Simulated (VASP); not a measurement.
# GaAsO4 (P3_121) in VASP: a series of runs, part 2 of 2

VASP 6.6.1. The steps go on from the part before.

## (3) Electric field gradients, r2SCAN

The input, POSCAR:

```
GaAsO4
1.0
    5.0250000000      0.0000000000      0.0000000000
   -2.5125000000      4.3517776540      0.0000000000
    0.0000000000      0.0000000000     11.4080000000
Ga As O
3 3 12
Direct
    0.4483389106      0.0000000000      0.3333333333
    0.0000000000      0.4483389106      0.6666666667
    0.5516610894      0.5516610894      0.0000000000
    0.4476108433      0.0000000000      0.8333333333
    0.0000000000      0.4476108433      0.1666666667
    0.5523891567      0.5523891567      0.5000000000
    0.3932670140      0.3203845706      0.3809259554
    0.6796154294      0.0728824434      0.7142592887
    0.9271175566      0.6067329860      0.0475926221
    0.3203845706      0.3932670140      0.6190740446
    0.0728824434      0.6796154294      0.2857407113
    0.6067329860      0.9271175566      0.9524073779
    0.3933527720      0.2979526090      0.8700176474
    0.7020473910      0.0954001630      0.2033509808
    0.9045998370      0.6066472280      0.5366843141
    0.2979526090      0.3933527720      0.1299823526
    0.0954001630      0.7020473910      0.7966490192
    0.6066472280      0.9045998370      0.4633156859
```

The input, INCAR.step1:

```
PREC     = Accurate       # precision mode
ENCUT    = 520            # plane-wave cutoff, eV
ISMEAR   = -1             # smearing method
SIGMA    = 0.02           # smearing width, eV
LREAL    = Auto         
LASPH    = T              # aspherical terms in the spheres
NELM     = 100            # most SCF steps
NBANDS   = 78             # bands
GGA      = PE             # functional
ALGO     = Normal         # electronic algorithm
EDIFF    = 1E-4           # SCF threshold, eV
LWAVE    = T              # write WAVECAR
LCHARG   = F              # write CHGCAR
```

The input, INCAR.step2:

```
PREC     = Accurate       # precision mode
ENCUT    = 520            # plane-wave cutoff, eV
EDIFF    = 1E-8           # SCF threshold, eV
ISMEAR   = -1             # smearing method
SIGMA    = 0.02           # smearing width, eV
LREAL    = Auto         
LASPH    = T              # aspherical terms in the spheres
NELM     = 100            # most SCF steps
ALGO     = Normal         # electronic algorithm
ISIF     = 2              # what is computed and relaxed
LWAVE    = F              # write WAVECAR
LCHARG   = F              # write CHGCAR
METAGGA  = R2SCAN         # meta-GGA
LMIXTAU  = T            
LEFG     = T            
NBANDS   = 78             # bands
ISTART   = 1
```

The input, KPOINTS:

```
Automatic mesh
0
Gamma
  5 5 2
```

Potentials or basis: VASP PAW PBE potentials, release 64 (Ga_d, As, O).

On the command line:

```console
$ cat potpaw_PBE.64/Ga_d/POTCAR potpaw_PBE.64/As/POTCAR potpaw_PBE.64/O/POTCAR > POTCAR
$ cp INCAR.step1 INCAR
$ mpirun -np 1 vasp_std > vasp.out
$ cp INCAR.step2 INCAR
$ mpirun -np 1 vasp_std > vasp.out
```

OUTCAR:

```text
PREC = Accurate
   ENCUT = 520
   EDIFF = 1E-8
   ISMEAR = -1
   LREAL = Auto
   LASPH = T
   NELM = 100
   ISIF = 2
   METAGGA = R2SCAN
   ISTART = 1

 ion  position               nearest neighbor table
   1  0.448  0.000  0.333-  11 1.85   7 1.85  14 1.86  18 1.86
   2  0.000  0.448  0.667-   8 1.85  10 1.85  17 1.86  15 1.86
   3  0.552  0.552  0.000-  12 1.85   9 1.85  13 1.86  16 1.86
   4  0.448  0.000  0.833-  13 1.70  17 1.70   8 1.71  12 1.71
   5  0.000  0.448  0.167-  14 1.70  16 1.70  11 1.71   9 1.71
   6  0.552  0.552  0.500-  18 1.70  15 1.70   7 1.71  10 1.71
   7  0.393  0.320  0.381-   6 1.71   1 1.85
   8  0.680  0.073  0.714-   4 1.71   2 1.85
   9  0.927  0.607  0.048-   5 1.71   3 1.85
  10  0.320  0.393  0.619-   6 1.71   2 1.85
  11  0.073  0.680  0.286-   5 1.71   1 1.85
  12  0.607  0.927  0.952-   4 1.71   3 1.85
  13  0.393  0.298  0.870-   4 1.70   3 1.86
  14  0.702  0.095  0.203-   5 1.70   1 1.86
  15  0.905  0.607  0.537-   6 1.70   2 1.86
  16  0.298  0.393  0.130-   5 1.70   3 1.86
  17  0.095  0.702  0.797-   4 1.70   2 1.86
  18  0.607  0.905  0.463-   6 1.70   1 1.86

  LATTYP: Found a hexagonal cell.
 ALAT       =     5.0250000000
 C/A-ratio  =     2.2702487562

  Lattice vectors:

 A1 = (   5.0250000000,   0.0000000000,   0.0000000000)
 A2 = (  -2.5125000000,   4.3517776540,   0.0000000000)
 A3 = (   0.0000000000,   0.0000000000,  11.4080000000)

Analysis of symmetry for initial positions (statically):
=====================================================================
 Subroutine PRICEL returns:
 Original cell was already a primitive cell.

 Routine SETGRP: Setting up the symmetry group for a
 hexagonal supercell.

 Subroutine GETGRP returns: Found  6 space group operations
 (whereof  2 operations were pure point group operations)
[... 983 lines left out ...]
  energy-cutoff  :      520.00
  volume of cell :      249.47
      direct lattice vectors                 reciprocal lattice vectors
     5.025000000  0.000000000  0.000000000     0.199004975  0.114895576  0.000000000
    -2.512500000  4.351777654  0.000000000     0.000000000  0.229791152  0.000000000
     0.000000000  0.000000000 11.408000000     0.000000000  0.000000000  0.087657784

 POSITION                                       TOTAL-FORCE (eV/Angst)
 -----------------------------------------------------------------------------------
      2.25290      0.00000      3.80267        -0.030786     -0.000000      0.000000
     -1.12645      1.95107      7.60533         0.015393     -0.026662      0.000000
      1.38605      2.40071      0.00000         0.015393      0.026662      0.000000
      2.24924      0.00000      9.50667        -0.068831     -0.000000      0.000000
     -1.12462      1.94790      1.90133         0.034415     -0.059609      0.000000
      1.38788      2.40387      5.70400         0.034415      0.059609      0.000000
[... 10 lines left out ...]
     -1.28451      3.05515      9.08817         0.280512      0.137448     -0.100341
      0.77560      3.93662      5.28551        -0.021223     -0.311655     -0.100341
 -----------------------------------------------------------------------------------
    total drift:                                0.000290      0.000503      0.000002

  FREE ENERGIE OF THE ION-ELECTRON SYSTEM (eV)
  ---------------------------------------------------
  free  energy   TOTEN  =      -179.5505093671 eV

  energy  without entropy=     -179.5505093671  energy(sigma->0) =     -179.55050937

 Electric field gradients (V/A^2)
---------------------------------------------------------------------
 ion       V_xx      V_yy      V_zz      V_xy      V_xz      V_yz
---------------------------------------------------------------------
   1      14.217    -1.172   -13.046    -0.004     0.000    -7.390
   2       2.679    10.367   -13.046    -6.665     6.400     3.695
   3       2.679    10.367   -13.046     6.658    -6.400     3.695
   4       6.419    -2.639    -3.780     0.000     0.000    -5.862
   5      -0.375     4.155    -3.780    -3.922     5.077     2.931
   6      -0.374     4.155    -3.780     3.922    -5.077     2.931
[... 10 lines left out ...]
  17     -13.717    39.879   -26.162    92.198    16.660    77.986
  18     -53.367    79.528   -26.161   -69.307    59.208   -53.421
---------------------------------------------------------------------

 Electric field gradients after diagonalization (V/A^2)
 (convention: |V_zz| > |V_xx| > |V_yy|)
----------------------------------------------------------------------
 ion       V_xx      V_yy      V_zz     asymmetry (V_yy - V_xx)/ V_zz
----------------------------------------------------------------------
   1      14.217     2.371   -16.588       0.714
   2      14.217     2.371   -16.588       0.714
   3      14.212     2.376   -16.587       0.714
   4       6.419     2.681    -9.100       0.411
   5       6.419     2.681    -9.100       0.411
   6       6.419     2.680    -9.100       0.411
[... 10 lines left out ...]
  17    -104.000   -37.327   141.328       0.472
  18    -104.001   -37.327   141.327       0.472
----------------------------------------------------------------------

           NMR quadrupolar parameters

 Cq : quadrupolar parameter    Cq=e*Q*V_zz/h
 eta: asymmetry parameters     (V_yy - V_xx)/ V_zz
 Q  : nuclear electric quadrupole moment in mb (millibarn)
----------------------------------------------------------------------
 ion       Cq(MHz)       eta       Q (mb)
----------------------------------------------------------------------
   1      -0.040       0.714       1.000
   2      -0.040       0.714       1.000
   3      -0.040       0.714       1.000
   4      -0.022       0.411       1.000
   5      -0.022       0.411       1.000
   6      -0.022       0.411       1.000
[... 10 lines left out ...]
  17       0.342       0.472       1.000
  18       0.342       0.472       1.000
----------------------------------------------------------------------
```

OUTCAR.step1:

```text
PREC = Accurate
   ENCUT = 520
   ISMEAR = -1
   LREAL = Auto
   LASPH = T
   NELM = 100
[... 1039 lines left out ...]
     -1.12462      1.94790      1.90133         0.002216     -0.003838     -0.000000
      1.38788      2.40387      5.70400         0.002216      0.003838     -0.000000
[... 10 lines left out ...]
     -1.28451      3.05515      9.08817        -0.207517     -0.252606     -0.073958
      0.77560      3.93662      5.28551        -0.115005      0.306018     -0.073958
 -----------------------------------------------------------------------------------
    total drift:                                0.000004      0.000008      0.000000

  FREE ENERGIE OF THE ION-ELECTRON SYSTEM (eV)
  ---------------------------------------------------
  free  energy   TOTEN  =      -108.4440385986 eV

  energy  without entropy=     -108.4440385986  energy(sigma->0) =     -108.44403860
```

It took 13 min on 1 thread of Intel Xeon 6975P-C (Granite Rapids), shared host; peak memory 0.45 GiB.

Results:

```
Free energy                             : -179.5505 eV
Pressure                                : -2.7 GPa
Largest force                           : 0.350 eV/Å
Band gap on the k mesh                  : 3.82 eV (least direct gap 3.88 eV)
Largest electric field gradient by atom : Ga -16.6; As -9.1; O +140.3, +141.3 (each value once) V/Å²
```

Forces on the atoms (eV/Å):
```
Ga  -0.031  0.000  0.000
Ga   0.015 -0.027  0.000
Ga   0.015  0.027  0.000
As  -0.069  0.000  0.000
As   0.034 -0.060  0.000
As   0.034  0.060  0.000
O    0.208  0.081  0.270
O   -0.174  0.139  0.270
O   -0.034 -0.220  0.270
O   -0.034  0.220 -0.270
O    0.208 -0.081 -0.270
O   -0.174 -0.139 -0.270
O    0.281 -0.137  0.100
O   -0.021  0.312  0.100
O   -0.259 -0.174  0.100
O   -0.259  0.174 -0.100
O    0.281  0.137 -0.100
O   -0.021 -0.312 -0.100
```

Levels at points of the mesh, in eV from the valence-band top:
```
           k point  band 59  band 60  band 61  band 62  band 63  band 64  band 65  band 66  band 67  band 68
(0.00, 0.00, 0.00)    -0.44    -0.38    -0.17    -0.06    -0.06     3.82     5.68     5.68     7.94     7.94
(0.00, 0.00, 0.50)    -0.43    -0.18    -0.14    -0.14    -0.11     4.46     4.46     6.51     7.39     8.53
```

Electric field gradients, principal values (V/Å²):
| atom | least | middle | greatest (by size) |
| --- | --- | --- | --- |
| 1 Ga | 2.371 | 14.217 | -16.588 |
| 2 Ga | 2.371 | 14.217 | -16.588 |
| 3 Ga | 2.376 | 14.212 | -16.587 |
| 4 As | 2.681 | 6.419 | -9.100 |
| 5 As | 2.681 | 6.419 | -9.100 |
| 6 As | 2.680 | 6.419 | -9.100 |
| 7 O | -31.284 | -109.018 | 140.303 |
| 8 O | -31.284 | -109.019 | 140.303 |
| 9 O | -31.284 | -109.019 | 140.303 |
| 10 O | -31.284 | -109.018 | 140.303 |
| 11 O | -31.284 | -109.019 | 140.303 |
| 12 O | -31.284 | -109.019 | 140.303 |
| 13 O | -37.327 | -104.000 | 141.327 |
| 14 O | -37.327 | -104.000 | 141.328 |
| 15 O | -37.327 | -104.001 | 141.327 |
| 16 O | -37.327 | -104.000 | 141.327 |
| 17 O | -37.327 | -104.000 | 141.328 |
| 18 O | -37.327 | -104.001 | 141.327 |

Caveat: without QUAD_EFG the Cq values of the log hold for a quadrupole moment of 1 mb, not for the nuclei; the PAW data sets were made with another functional, which shifts forces and pressure a little. A k mesh can miss the band edges.
